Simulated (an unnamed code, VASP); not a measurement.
# GaSe in two plane-wave programs, part 2 of 3

Wanted: the spread between two codes on one cell, functional and k mesh. The cell is taken from a series of runs on this material, whose earlier steps may have relaxed, scaled, displaced or heated it; both programs get it as it stands.

VASP 6.6.1 and the unnamed code.

So far: Starting point; VASP: zone-centre phonons, PBEsol.

### 2. VASP: zone-centre phonons, PBEsol (continued)

Level of this step: PBEsol; plane waves and PAW (Ga_d, Se) (VASP).

Parts of OUTCAR (step 2):

```text
ion  position               nearest neighbor table
   1  0.333  0.667  0.176-   3 2.43   6 2.46   6 2.46   6 2.46
   2  0.667  0.333  0.676-   4 2.43   5 2.46   5 2.46   5 2.46
   3  0.333  0.667  0.324-   1 2.43   8 2.46   8 2.46   8 2.46
   4  0.667  0.333  0.824-   2 2.43   7 2.46   7 2.46   7 2.46
   5  0.333  0.667  0.604-   2 2.46   2 2.46   2 2.46
   6  0.667  0.333  0.104-   1 2.46   1 2.46   1 2.46
   7  0.333  0.667  0.896-   4 2.46   4 2.46   4 2.46
   8  0.667  0.333  0.396-   3 2.46   3 2.46   3 2.46

  LATTYP: Found a hexagonal cell.
 ALAT       =     3.7461993917
 C/A-ratio  =     4.3728184528

 Subroutine GETGRP returns: Found 24 space group operations
 (whereof 12 operations were pure point group operations)

The static configuration has the point symmetry D_3d.
 The point group associated with its full space group is D_6h.

 Found     24 irreducible k-points:

   k-points           NKPTS =     24   k-points in BZ     NKDIM =     24   number of bands    NBANDS=     47

   dimension x,y,z NGX =    28 NGY =   28 NGZ =  120
   dimension x,y,z NGXF=    56 NGYF=   56 NGZF=  240

   ENCUT  =  500.0 eV  36.75 Ry    6.06 a.u.   6.83  6.83 29.87*2*pi/ulx,y,z

   NELECT =      76.0000    total number of electrons

 k-points in reciprocal lattice and weights: Automatic mesh
   0.00000000  0.00000000  0.00000000       0.006
   0.11111111 -0.00000000  0.00000000       0.037
   0.22222222 -0.00000000  0.00000000       0.037
   0.33333333  0.00000000  0.00000000       0.037
   0.44444444 -0.00000000  0.00000000       0.037
   0.11111111  0.11111111  0.00000000       0.037
   0.22222222  0.11111111  0.00000000       0.074
   0.33333333  0.11111111  0.00000000       0.074
   0.44444444  0.11111111  0.00000000       0.037
[...]
0.33333333  0.22222222  0.50000000       0.074
   0.33333333  0.33333333  0.50000000       0.012

 average (electrostatic) potential at core
       1 -67.0745       2 -67.0745       3 -67.0745       4 -67.0745       5 -55.1144
       6 -55.1144       7 -55.1144       8 -55.1144

  Total        0.1291485      0.1291485      0.0824325      0.0000000     -0.0000000      0.0000000
  in kB        1.0392863      1.0392863      0.6633522      0.0000000     -0.0000000      0.0000000
  external PRESSURE =       0.9139750 kB  Pullay stress =       0.0000000 kB

  energy-cutoff  :      500.00
  volume of cell :      199.10
      direct lattice vectors                 reciprocal lattice vectors
     3.746199392  0.000000000  0.000000000     0.266937206  0.154116268  0.000000000
    -1.873099696  3.244303841  0.000000000     0.000000000  0.308232536  0.000000000
     0.000000000  0.000000000 16.381449828     0.000000000  0.000000000  0.061044658

[...]
1.87310      1.08143      1.70697        -0.000000     -0.000000     -0.021172
     -0.00000      2.16287     14.67448         0.000000      0.000000      0.021172
      1.87310      1.08143      6.48375        -0.000000      0.000000      0.021172
 -----------------------------------------------------------------------------------
    total drift:                               -0.000000      0.000000     -0.000000

 Eigenvectors and eigenvalues of the dynamical matrix
 ----------------------------------------------------

   1 f  =    9.148564 THz    57.482124 2PiTHz  305.163254 cm-1    37.835404 meV
             X         Y         Z           dx          dy          dz
     -0.000000  2.162869  2.879290     0.000000   -0.000000   -0.459603
      1.873100  1.081435 11.070015     0.000000   -0.000000    0.459603
     -0.000000  2.162869  5.311435     0.000000   -0.000000    0.459603
      1.873100  1.081435 13.502159     0.000000   -0.000000   -0.459603
     -0.000000  2.162869  9.897697    -0.000000    0.000000   -0.196888
      1.873100  1.081435  1.706972    -0.000000    0.000000    0.196888
     -0.000000  2.162869 14.674478    -0.000000    0.000000    0.196888
      1.873100  1.081435  6.483753    -0.000000    0.000000   -0.196888

   2 f  =    9.132424 THz    57.380711 2PiTHz  304.624866 cm-1    37.768653 meV
             X         Y         Z           dx          dy          dz
     -0.000000  2.162869  2.879290    -0.000000    0.000000    0.459878
      1.873100  1.081435 11.070015     0.000000   -0.000000    0.459878
     -0.000000  2.162869  5.311435    -0.000000    0.000000   -0.459878
      1.873100  1.081435 13.502159     0.000000   -0.000000   -0.459878
     -0.000000  2.162869  9.897697    -0.000000    0.000000   -0.196246
      1.873100  1.081435  1.706972     0.000000    0.000000   -0.196246
     -0.000000  2.162869 14.674478    -0.000000    0.000000    0.196246
      1.873100  1.081435  6.483753     0.000000   -0.000000    0.196246

   3 f  =    7.290429 THz    45.807114 2PiTHz  243.182522 cm-1    30.150776 meV
             X         Y         Z           dx          dy          dz
     -0.000000  2.162869  2.879290    -0.000000   -0.000000    0.363277
      1.873100  1.081435 11.070015     0.000000    0.000000   -0.363277
     -0.000000  2.162869  5.311435    -0.000000   -0.000000    0.363277
      1.873100  1.081435 13.502159     0.000000    0.000000   -0.363277
     -0.000000  2.162869  9.897697    -0.000000   -0.000000    0.343554
      1.873100  1.081435  1.706972     0.000000    0.000000   -0.343554
     -0.000000  2.162869 14.674478    -0.000000   -0.000000    0.343554
      1.873100  1.081435  6.483753     0.000000    0.000000   -0.343554

   4 f  =    7.093684 THz    44.570931 2PiTHz  236.619826 cm-1    29.337106 meV
             X         Y         Z           dx          dy          dz
     -0.000000  2.162869  2.879290    -0.000000   -0.000000    0.364374
      1.873100  1.081435 11.070015    -0.000000   -0.000000    0.364374
     -0.000000  2.162869  5.311435    -0.000000   -0.000000    0.364374
      1.873100  1.081435 13.502159    -0.000000   -0.000000    0.364374
     -0.000000  2.162869  9.897697     0.000000    0.000000   -0.342391
      1.873100  1.081435  1.706972     0.000000    0.000000   -0.342391
     -0.000000  2.162869 14.674478     0.000000    0.000000   -0.342391
      1.873100  1.081435  6.483753     0.000000    0.000000   -0.342391

   5 f  =    6.291657 THz    39.531644 2PiTHz  209.867073 cm-1    26.020189 meV
             X         Y         Z           dx          dy          dz
     -0.000000  2.162869  2.879290    -0.339409   -0.132987   -0.000000
      1.873100  1.081435 11.070015    -0.339409   -0.132987   -0.000000
     -0.000000  2.162869  5.311435    -0.339409   -0.132987   -0.000000
      1.873100  1.081435 13.502159    -0.339409   -0.132987   -0.000000
     -0.000000  2.162869  9.897697     0.318636    0.124848    0.000000
      1.873100  1.081435  1.706972     0.318636    0.124848   -0.000000
     -0.000000  2.162869 14.674478     0.318636    0.124848    0.000000
      1.873100  1.081435  6.483753     0.318636    0.124848    0.000000

   6 f  =    6.291657 THz    39.531644 2PiTHz  209.867073 cm-1    26.020189 meV
             X         Y         Z           dx          dy          dz
     -0.000000  2.162869  2.879290    -0.132987    0.339409   -0.000000
      1.873100  1.081435 11.070015    -0.132987    0.339409    0.000000
     -0.000000  2.162869  5.311435    -0.132987    0.339409   -0.000000
      1.873100  1.081435 13.502159    -0.132987    0.339409    0.000000
     -0.000000  2.162869  9.897697     0.124848   -0.318636   -0.000000
      1.873100  1.081435  1.706972     0.124848   -0.318636   -0.000000
     -0.000000  2.162869 14.674478     0.124848   -0.318636   -0.000000
      1.873100  1.081435  6.483753     0.124848   -0.318636   -0.000000

   7 f  =    6.290293 THz    39.523076 2PiTHz  209.821584 cm-1    26.014549 meV
             X         Y         Z           dx          dy          dz
     -0.000000  2.162869  2.879290    -0.339252   -0.132925    0.000000
      1.873100  1.081435 11.070015     0.339252    0.132925    0.000000
     -0.000000  2.162869  5.311435    -0.339252   -0.132925    0.000000
      1.873100  1.081435 13.502159     0.339252    0.132925    0.000000
     -0.000000  2.162869  9.897697    -0.318804   -0.124913   -0.000000
      1.873100  1.081435  1.706972     0.318804    0.124913    0.000000
     -0.000000  2.162869 14.674478    -0.318804   -0.124913   -0.000000
      1.873100  1.081435  6.483753     0.318804    0.124913    0.000000

   8 f  =    6.290293 THz    39.523076 2PiTHz  209.821584 cm-1    26.014549 meV
             X         Y         Z           dx          dy          dz
     -0.000000  2.162869  2.879290     0.132925   -0.339252    0.000000
      1.873100  1.081435 11.070015    -0.132925    0.339252    0.000000
     -0.000000  2.162869  5.311435     0.132925   -0.339252    0.000000
      1.873100  1.081435 13.502159    -0.132925    0.339252    0.000000
     -0.000000  2.162869  9.897697     0.124913   -0.318804   -0.000000
      1.873100  1.081435  1.706972    -0.124913    0.318804   -0.000000
     -0.000000  2.162869 14.674478     0.124913   -0.318804   -0.000000
      1.873100  1.081435  6.483753    -0.124913    0.318804    0.000000

   9 f  =    6.128668 THz    38.507557 2PiTHz  204.430362 cm-1    25.346123 meV
             X         Y         Z           dx          dy          dz
     -0.000000  2.162869  2.879290     0.338598    0.132670    0.000000
      1.873100  1.081435 11.070015     0.338598    0.132670   -0.000000
     -0.000000  2.162869  5.311435    -0.338598   -0.132670   -0.000000
      1.873100  1.081435 13.502159    -0.338598   -0.132670   -0.000000
     -0.000000  2.162869  9.897697    -0.319497   -0.125186    0.000000
      1.873100  1.081435  1.706972    -0.319497   -0.125186    0.000000
     -0.000000  2.162869 14.674478     0.319497    0.125186    0.000000
      1.873100  1.081435  6.483753     0.319497    0.125186    0.000000

  10 f  =    6.128668 THz    38.507557 2PiTHz  204.430362 cm-1    25.346123 meV
             X         Y         Z           dx          dy          dz
     -0.000000  2.162869  2.879290    -0.132670    0.338598    0.000000
      1.873100  1.081435 11.070015    -0.132670    0.338598   -0.000000
     -0.000000  2.162869  5.311435     0.132670   -0.338598   -0.000000
      1.873100  1.081435 13.502159     0.132670   -0.338598   -0.000000
     -0.000000  2.162869  9.897697     0.125186   -0.319497    0.000000
      1.873100  1.081435  1.706972     0.125186   -0.319497    0.000000
     -0.000000  2.162869 14.674478    -0.125186    0.319497    0.000000
      1.873100  1.081435  6.483753    -0.125186    0.319497    0.000000

  11 f  =    6.127071 THz    38.497521 2PiTHz  204.377080 cm-1    25.339517 meV
             X         Y         Z           dx          dy          dz
     -0.000000  2.162869  2.879290     0.339218    0.132913    0.000000
      1.873100  1.081435 11.070015    -0.339218   -0.132913   -0.000000
     -0.000000  2.162869  5.311435    -0.339218   -0.132913   -0.000000
      1.873100  1.081435 13.502159     0.339218    0.132913    0.000000
    [... 145 further lines ...]
     -0.000000  2.162869 14.674478    -0.068623    0.358015    0.000000
      1.873100  1.081435  6.483753    -0.068623    0.358015    0.000000

 ELASTIC MODULI CONTR FROM IONIC RELAXATION (kBar)
 Direction    XX          YY          ZZ          XY          YZ          ZX
 --------------------------------------------------------------------------------
 XX        -273.9437   -100.1310   -231.0475     -0.0000     -0.0000      0.0000
 YY        -100.1310   -273.9437   -231.0475     -0.0000      0.0000     -0.0000
 ZZ        -231.0475   -231.0475   -970.1487     -0.0000     -0.0000      0.0000
 XY          -0.0000     -0.0000     -0.0000    -86.9064      0.0000     -0.0000
 YZ          -0.0000     -0.0000     -0.0000      0.0000   -342.8272     -0.0000
 ZX           0.0000     -0.0000      0.0000      0.0000     -0.0000   -427.5838
 --------------------------------------------------------------------------------
```

(Part 2 of 3 ends here.)

[Lines on the potential files, build, host, timing and source positions are cut from VASP's logs without a mark.]

[Logs are printed without paths, hosts, clocks, repeated set-up lines and the standing remarks that a program may print on its own settings, such as how far it seeks lower states.]

[Hosts, paths, dates, database ids (printed as entryN), source tags and the programs' standing remarks are cut or masked in the printed files.]

[VASP runs that did not converge can be left out without a line of their own.]
